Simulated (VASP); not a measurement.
# SrC2 (R-3m) in VASP: a series of runs, part 2 of 2

VASP 6.6.1.

### Step 5. Single point, PBEsol (strain +0.0500 x Voigt [1, 1, 0, 0, 0, 0], atoms carried along)

Input file INCAR:

```
  PREC = Accurate
  ENCUT = 520
  EDIFF = 1E-6
  ISMEAR = 0
  SIGMA = 0.05
  LREAL = False
  LASPH = True
  NELM = 60
  ALGO = Normal
  ISIF = 2
  LWAVE = False
  LCHARG = False
  GGA = PS
  NBANDS = 16
```

Input file KPOINTS:

```
regular mesh
0
Gamma
  9 9 9
```

Input file POSCAR:

```
SrC2
1.0
    2.6431918799      1.5260475434      2.3066623887
   -2.6431918799      1.5260475434      2.3066623887
    0.0000000000     -3.0520950868      2.3066623887
Sr C
1 2
Direct
    0.0000000000      0.0000000000      0.0000000000
    0.5915580000      0.5915580000      0.5915580000
    0.4084420000      0.4084420000      0.4084420000
```

Potentials or basis: VASP PAW PBE potentials, release 64 (Sr_sv, C).

Launch:

```
$ cat potpaw_PBE.64/Sr_sv/POTCAR potpaw_PBE.64/C/POTCAR > POTCAR
$ mpirun -np 1 vasp_std > vasp.out
```

OUTCAR:

```text
PREC = Accurate
   ENCUT = 520
   EDIFF = 1E-6
   ISMEAR = 0
   LREAL = False
   LASPH = True
   NELM = 60
   ISIF = 2
   GGA = PS

 ion  position               nearest neighbor table
   1  0.000  0.000  0.000-   2 2.83   3 2.83   2 3.10   2 3.10   3 3.10   3 3.10   2 3.10   3 3.10
                             2 3.54   3 3.54   2 3.54   3 3.54   2 3.54   3 3.54
   2  0.592  0.592  0.592-   3 1.27   1 2.83   1 3.10   1 3.10   1 3.10   1 3.54   1 3.54   1 3.54

   3  0.408  0.408  0.408-   2 1.27   1 2.83   1 3.10   1 3.10   1 3.10   1 3.54   1 3.54   1 3.54

  LATTYP: Found a trigonal (rhomboedric) cell.
 ALAT       =     3.8256993863
 COS(alpha) =     0.0453026963

  Lattice vectors:

 A1 = (   2.6431918799,   1.5260475434,   2.3066623887)
 A2 = (  -2.6431918799,   1.5260475434,   2.3066623887)
 A3 = (   0.0000000000,  -3.0520950868,   2.3066623887)

Analysis of symmetry for initial positions (statically):
=====================================================================
 Subroutine PRICEL returns:
 Original cell was already a primitive cell.

 Routine SETGRP: Setting up the symmetry group for a
[... 172 lines left out ...]

 val. band max:        1.2444353656   @ k =  -0.3333   0.4444   0.3333
 cond. band min:       3.1752372012   @ k =   0.0000   0.0000   0.0000
 fundamental gap:      1.9308018357
 Fermi energy:         1.4745721857

 k-point     1 :       0.0000    0.0000    0.0000
  band No.  band energies     occupation
      1     -32.8809      2.00000
      2     -14.7956      2.00000
      3     -14.7956      2.00000
      4     -14.6896      2.00000
      5     -11.2206      2.00000
      6      -1.1857      2.00000
[... 433 lines left out ...]
      3     -15.0298      2.00000
      4     -14.6896      2.00000
      5     -10.8697      2.00000
      6      -2.4625      2.00000
[... 8 lines left out ...]
     15       9.9625      0.00000
     16      10.3373      0.00000

 [... further k-points ...]

------------------------ aborting loop because EDIFF is reached ----------------------------------------

  FORCE on cell =-STRESS in cart. coord.  units (eV):
  Direction    XX          YY          ZZ          XY          YZ          ZX
  --------------------------------------------------------------------------------------
  -------------------------------------------------------------------------------------
  Total       -2.1070254     -2.1070254     -1.4536294     -0.0000000      0.0000000      0.0000000
  in kB      -60.4711633    -60.4711633    -41.7188425     -0.0000000      0.0000000      0.0000000
  external PRESSURE =     -54.2203897 kB  Pullay stress =       0.0000000 kB

 VOLUME and BASIS-vectors are now :
 -----------------------------------------------------------------------------
  energy-cutoff  :      520.00
  volume of cell :       55.83
      direct lattice vectors                 reciprocal lattice vectors
     2.643191880  1.526047543  2.306662389     0.189165230  0.109214596  0.144508939
    -2.643191880  1.526047543  2.306662389    -0.189165230  0.109214596  0.144508939
     0.000000000 -3.052095087  2.306662389     0.000000000 -0.218429193  0.144508939

 POSITION                                       TOTAL-FORCE (eV/Angst)
 -----------------------------------------------------------------------------------
      0.00000      0.00000      0.00000        -0.000000     -0.000000     -0.000000
      0.00000      0.00000      4.09357         0.000000      0.000000      0.237039
      0.00000      0.00000      2.82641         0.000000      0.000000     -0.237039
 -----------------------------------------------------------------------------------
    total drift:                               -0.000000      0.000000      0.000000

  FREE ENERGIE OF THE ION-ELECTRON SYSTEM (eV)
  ---------------------------------------------------
  free  energy   TOTEN  =       -20.3387338287 eV

  energy  without entropy=      -20.3387338287  energy(sigma->0) =      -20.33873383
```

Wall time 40 s (1 thread of Intel Xeon Platinum 8375C at 2.90GHz (Ice Lake), shared host); peak memory 0.21 GiB.

Results:

| Property | Result |
| --- | --- |
| Free energy | -20.3387 eV |
| Pressure | -5.4 GPa |
| Largest force | 0.237 eV/Å |
| Band gap on the k mesh | 1.93 eV, indirect (least direct gap 2.67 eV) |

Forces in eV/Å, atoms in the order of the input:
```
Sr   0.000  0.000  0.000
C    0.000  0.000  0.237
C    0.000  0.000 -0.237
```

Caveat: the PAW data sets were made with another functional, which shifts forces and pressure a little; an odd mesh through Γ misses points on the zone boundary, where band edges often lie.

### Step 6. Single point, PBEsol (strain +0.0875 x Voigt [1, 1, 0, 0, 0, 0], atoms carried along)

Input file INCAR:

```
ALGO     = Normal         # electronic algorithm
EDIFF    = 1E-7           # SCF threshold, eV
ENCUT    = 520            # plane-wave cutoff, eV
GGA      = PS             # functional
ISIF     = 2              # what is computed and relaxed
ISMEAR   = 0              # smearing method
LASPH    = T              # aspherical terms in the spheres
LCHARG   = F              # write CHGCAR
LREAL    = F              # projectors in reciprocal space
LWAVE    = F              # write WAVECAR
NBANDS   = 16             # bands
NELM     = 80             # most SCF steps
PREC     = Accurate       # precision mode
SIGMA    = 0.05           # smearing width, eV
```

Input file KPOINTS:

```
k-points
0
Gamma
  9 9 9
```

Input file POSCAR:

```
SrC2
1.0
    2.7375915899      1.5805492414      2.3066623887
   -2.7375915899      1.5805492414      2.3066623887
    0.0000000000     -3.1610984827      2.3066623887
Sr C
1 2
Direct
    0.0000000000      0.0000000000      0.0000000000
    0.5915580000      0.5915580000      0.5915580000
    0.4084420000      0.4084420000      0.4084420000
```

Potentials or basis: VASP PAW PBE potentials, release 64 (Sr_sv, C).

Launch:

```
$ cat potpaw_PBE.64/Sr_sv/POTCAR potpaw_PBE.64/C/POTCAR > POTCAR
$ mpirun -np 1 vasp_std > vasp.out
```

OUTCAR:

```text
EDIFF = 1E-7
   ENCUT = 520
   GGA = PS
   ISIF = 2
   ISMEAR = 0
   LASPH = T
   LREAL = F
   NELM = 80
   PREC = Accurate

 ion  position               nearest neighbor table
   1  0.000  0.000  0.000-   2 2.83   3 2.83   2 3.20   2 3.20   3 3.20   3 3.20   2 3.20   3 3.20

   2  0.592  0.592  0.592-   3 1.27   1 2.83   1 3.20   1 3.20   1 3.20
   3  0.408  0.408  0.408-   2 1.27   1 2.83   1 3.20   1 3.20   1 3.20

  LATTYP: Found a trigonal (rhomboedric) cell.
 ALAT       =     3.9132128735
 COS(alpha) =     0.0211855671

  Lattice vectors:

 A1 = (   2.7375915899,   1.5805492414,   2.3066623887)
 A2 = (  -2.7375915899,   1.5805492414,   2.3066623887)
 A3 = (   0.0000000000,  -3.1610984827,   2.3066623887)

Analysis of symmetry for initial positions (statically):
=====================================================================
 Subroutine PRICEL returns:
 Original cell was already a primitive cell.

 Routine SETGRP: Setting up the symmetry group for a
 trigonal (rhombohedral) supercell.

 Subroutine GETGRP returns: Found 12 space group operations
 (whereof 12 operations were pure point group operations)
 out of a pool of 12 trial point group operations.

The static configuration has the point symmetry D_3d.

Analysis of symmetry for dynamics (positions and initial velocities):
=====================================================================
 Subroutine PRICEL returns:
 Original cell was already a primitive cell.

 Routine SETGRP: Setting up the symmetry group for a
 trigonal (rhombohedral) supercell.

 Subroutine GETGRP returns: Found 12 space group operations
 (whereof 12 operations were pure point group operations)
 out of a pool of 12 trial point group operations.

The dynamic configuration has the point symmetry D_3d.

 Subroutine INISYM returns: Found 12 space group operations
[... 117 lines left out ...]
   IMIX   =      4    mixing-type and parameters
     AMIX     =   0.40;   BMIX     =  1.00
     AMIX_MAG =   1.60;   BMIX_MAG =  1.00
  volume/ion in A,a.u.               =      19.96       134.71
  Fermi-wavevector in a.u.,A,eV,Ry     =   1.096634  2.072338 16.362447  1.202606
  Thomas-Fermi vector in A             =   2.232979
   LORBIT       =      0    0 simple, 1 ext, 2 COOP (PROOUT), +10 PAW based schemes
   GGA     = PS    functional components
   LHFCALC =     F    Hartree Fock is set to
   AEXX    =    0.0000 exact exchange contribution
   IVDW    =     0    specifies the selected vdW correction
   LEPSILON=     F    determine dielectric tensor
   LRPA    =     F    only Hartree local field effects (RPA)
 non-spin polarized calculation
 Gauss-broadening in eV      SIGMA  =   0.05
  energy-cutoff  :      520.00
  volume of cell :       59.88
 maximum number of plane-waves:      1628
 NGX is ok and might be reduce to    30
   NGX = 15   NGY = 15   NGZ = 15

 number of electron      18.0000003 magnetization

 Free energy of the ion-electron system (eV)
  ---------------------------------------------------
  ext. energy  EPLUGINS =         0.00000000
  ---------------------------------------------------
  free energy    TOTEN  =       -20.16945870 eV

  energy without entropy =      -20.16945870  energy(sigma->0) =      -20.16945870

 E-fermi :   1.1814     XC(G=0):  -9.0421

 val. band max:        0.8558825145   @ k =  -0.3333   0.4444   0.3333
 cond. band min:       2.9466162281   @ k =   0.0000   0.0000   0.0000
 fundamental gap:      2.0907337136
 Fermi energy:         1.1814059274

 k-point     1 :       0.0000    0.0000    0.0000
  band No.  band energies     occupation
      1     -33.4367      2.00000
      2     -15.3661      2.00000
      3     -15.3661      2.00000
      4     -15.2430      2.00000
      5     -11.4172      2.00000
      6      -1.5920      2.00000
[... 433 lines left out ...]
      3     -15.5267      2.00000
      4     -15.2616      2.00000
      5     -11.1217      2.00000
      6      -2.6894      2.00000
[... 8 lines left out ...]
     15       9.3566      0.00000
     16       9.5702      0.00000

 [... further k-points ...]

------------------------ aborting loop because EDIFF is reached ----------------------------------------

  FORCE on cell =-STRESS in cart. coord.  units (eV):
  Direction    XX          YY          ZZ          XY          YZ          ZX
  --------------------------------------------------------------------------------------
  -------------------------------------------------------------------------------------
  Total       -2.7070962     -2.7070962     -2.0131186      0.0000000     -0.0000000      0.0000000
  in kB      -72.4273004    -72.4273004    -53.8602019      0.0000000     -0.0000000      0.0000000
  external PRESSURE =     -66.2382675 kB  Pullay stress =       0.0000000 kB

 VOLUME and BASIS-vectors are now :
 -----------------------------------------------------------------------------
  energy-cutoff  :      520.00
  volume of cell :       59.88
      direct lattice vectors                 reciprocal lattice vectors
     2.737591590  1.580549241  2.306662389     0.182642291  0.105448576  0.144508939
    -2.737591590  1.580549241  2.306662389    -0.182642291  0.105448576  0.144508939
     0.000000000 -3.161098483  2.306662389     0.000000000 -0.210897152  0.144508939

 POSITION                                       TOTAL-FORCE (eV/Angst)
 -----------------------------------------------------------------------------------
      0.00000      0.00000      0.00000        -0.000000      0.000000      0.000000
      0.00000      0.00000      4.09357         0.000000      0.000000      0.336817
      0.00000      0.00000      2.82641         0.000000     -0.000000     -0.336817
 -----------------------------------------------------------------------------------
    total drift:                               -0.000000      0.000000      0.000000

  FREE ENERGIE OF THE ION-ELECTRON SYSTEM (eV)
  ---------------------------------------------------
  free  energy   TOTEN  =       -20.1694586969 eV

  energy  without entropy=      -20.1694586969  energy(sigma->0) =      -20.16945870
```

OSZICAR:

```text
N       E                     dE             d eps       ncg     rms          rms(c)
DAV:   1     0.640540463345E+02    0.64054E+02   -0.87009E+03  2720   0.103E+03
DAV:   2    -0.189007280437E+02   -0.82955E+02   -0.78893E+02  3784   0.199E+02
DAV:   3    -0.229371549022E+02   -0.40364E+01   -0.40246E+01  3920   0.405E+01
DAV:   4    -0.230309722721E+02   -0.93817E-01   -0.93798E-01  3760   0.543E+00
DAV:   5    -0.230320600957E+02   -0.10878E-02   -0.10878E-02  3816   0.536E-01    0.118E+01
DAV:   6    -0.203408265602E+02    0.26912E+01   -0.47309E+00  3600   0.122E+01    0.890E+00
DAV:   7    -0.201728264308E+02    0.16800E+00   -0.14374E+00  3744   0.625E+00    0.676E+00
DAV:   8    -0.201947534375E+02   -0.21927E-01   -0.33555E-01  3504   0.294E+00    0.172E+00
DAV:   9    -0.201684710167E+02    0.26282E-01   -0.91863E-02  3584   0.137E+00    0.280E-01
DAV:  10    -0.201693671407E+02   -0.89612E-03   -0.57987E-03  3360   0.369E-01    0.166E-01
DAV:  11    -0.201694512633E+02   -0.84123E-04   -0.41995E-04  3904   0.130E-01    0.727E-02
DAV:  12    -0.201694589624E+02   -0.76991E-05   -0.39164E-05  3752   0.424E-02    0.196E-02
DAV:  13    -0.201694582168E+02    0.74566E-06   -0.30323E-06  4240   0.978E-03    0.152E-02
DAV:  14    -0.201694588591E+02   -0.64237E-06   -0.98160E-07  3728   0.650E-03    0.358E-03
DAV:  15    -0.201694586992E+02    0.15994E-06   -0.10532E-07  3400   0.228E-03    0.651E-04
DAV:  16    -0.201694586969E+02    0.22412E-08   -0.10521E-08  1856   0.690E-04
   1 F= -.20169459E+02 E0= -.20169459E+02  d E =-.182870E-21
```

It took 66 s on 1 thread of Intel Xeon Platinum 8375C at 2.90GHz (Ice Lake), shared host; peak memory 0.22 GiB.

What came out:

```yaml
Free_energy: -20.1695 eV
Pressure: -6.6 GPa
Largest_force: 0.337 eV/Å
Band_gap_on_the_k_mesh: 2.09 eV, indirect (least direct gap 2.78 eV)
```

Forces in eV/Å, atoms in the order of the input:
```
Sr   0.000  0.000  0.000
C    0.000  0.000  0.337
C    0.000  0.000 -0.337
```

Stress tensor (GPa, compression positive):
```
-7.24  0.00  0.00
 0.00 -7.24  0.00
 0.00  0.00 -5.39
```

Caveat: the PAW data sets were made with another functional, which shifts forces and pressure a little; an odd mesh through Γ misses points on the zone boundary, where band edges often lie.

### Step 7. Single point, PBEsol (strain +0.1000 x Voigt [1, 1, 0, 0, 0, 0], atoms carried along)

Input file INCAR:

```
ALGO     = Normal         # electronic algorithm
EDIFF    = 1E-6           # SCF threshold, eV
ENCUT    = 520            # plane-wave cutoff, eV
GGA      = PS             # functional
ISIF     = 2              # what is computed and relaxed
ISMEAR   = 0              # smearing method
LASPH    = True           # aspherical terms in the spheres
LCHARG   = True           # write CHGCAR
LELF     = True           # ELF
LREAL    = False          # projectors in reciprocal space
LVHAR    = True         
LWAVE    = False          # write WAVECAR
NBANDS   = 16             # bands
NELM     = 60             # most SCF steps
PREC     = Accurate       # precision mode
SIGMA    = 0.05           # smearing width, eV
```

KPOINTS is that of step 6.

Input file POSCAR:

```
SrC2
1.0
    2.7690581599      1.5987164740      2.3066623887
   -2.7690581599      1.5987164740      2.3066623887
    0.0000000000     -3.1974329480      2.3066623887
Sr C
1 2
Direct
    0.0000000000      0.0000000000      0.0000000000
    0.5915580000      0.5915580000      0.5915580000
    0.4084420000      0.4084420000      0.4084420000
```

Launch:

```
$ cat potpaw_PBE.64/Sr_sv/POTCAR potpaw_PBE.64/C/POTCAR > POTCAR
$ mpirun -np 1 vasp_std > vasp.out
```

Run time: 56 s. Hardware: 1 thread of Intel Xeon Platinum 8375C at 2.90GHz (Ice Lake), shared host; peak memory 0.22 GiB.

It converged, with:

| Item | Value |
| --- | --- |
| Free energy | -20.1061 eV |
| Pressure | -6.9 GPa |
| Largest force | 0.369 eV/Å |
| Band gap on the k mesh | 2.14 eV, indirect (least direct gap 2.81 eV) |

Forces on the atoms (eV/Å):
```
Sr   0.000  0.000  0.000
C    0.000  0.000  0.369
C    0.000  0.000 -0.369
```

Stress tensor (GPa, compression positive):
```
-7.49  0.00  0.00
 0.00 -7.49  0.00
 0.00  0.00 -5.72
```

Levels at points of the mesh, in eV from the valence-band top:
| k point | band 5 | band 6 | band 7 | band 8 | band 9 | band 10 | band 11 | band 12 | band 13 | band 14 |
| --- | --- | --- | --- | --- | --- | --- | --- | --- | --- | --- |
| (0.00, 0.00, 0.00) | -12.21 | -2.45 | -2.22 | -0.67 | -0.67 | 2.14 | 2.14 | 5.12 | 6.48 | 6.48 |

Caveat: the PAW data sets were made with another functional, which shifts forces and pressure a little; an odd mesh through Γ misses points on the zone boundary, where band edges often lie.

### Step 8. Overview

| cell | gap on the mesh (eV) | pressure (GPa) | largest force (eV/Å) |
| --- | --- | --- | --- |
| strain -0.0500 x Voigt [1, 1, 0, 0, 0, 0], atoms carried along | 1.36 | 2.6 | 0.16 |
| strain -0.0250 x Voigt [1, 1, 0, 0, 0, 0], atoms carried along | 1.53 | -0.3 | 0.04 |
| strain +0.0250 x Voigt [1, 1, 0, 0, 0, 0], atoms carried along | 1.81 | -4.2 | 0.16 |
| strain +0.0500 x Voigt [1, 1, 0, 0, 0, 0], atoms carried along | 1.93 | -5.4 | 0.24 |
| strain +0.0875 x Voigt [1, 1, 0, 0, 0, 0], atoms carried along | 2.09 | -6.6 | 0.34 |
| strain +0.1000 x Voigt [1, 1, 0, 0, 0, 0], atoms carried along | 2.14 | -6.9 | 0.37 |

Alike in all rows: task single point; level PBEsol; potentials or basis VASP PAW PBE potentials, release 64 (Sr_sv, C); no spin polarisation; k mesh 9 × 9 × 9; cutoff (eV) 520; smearing gaussian 0.05 eV.

Caveats: the PAW data sets were made with another functional, which shifts forces and pressure a little; an odd mesh through Γ misses points on the zone boundary, where band edges often lie.

Absolute energies hang on the potentials; compare differences alone.
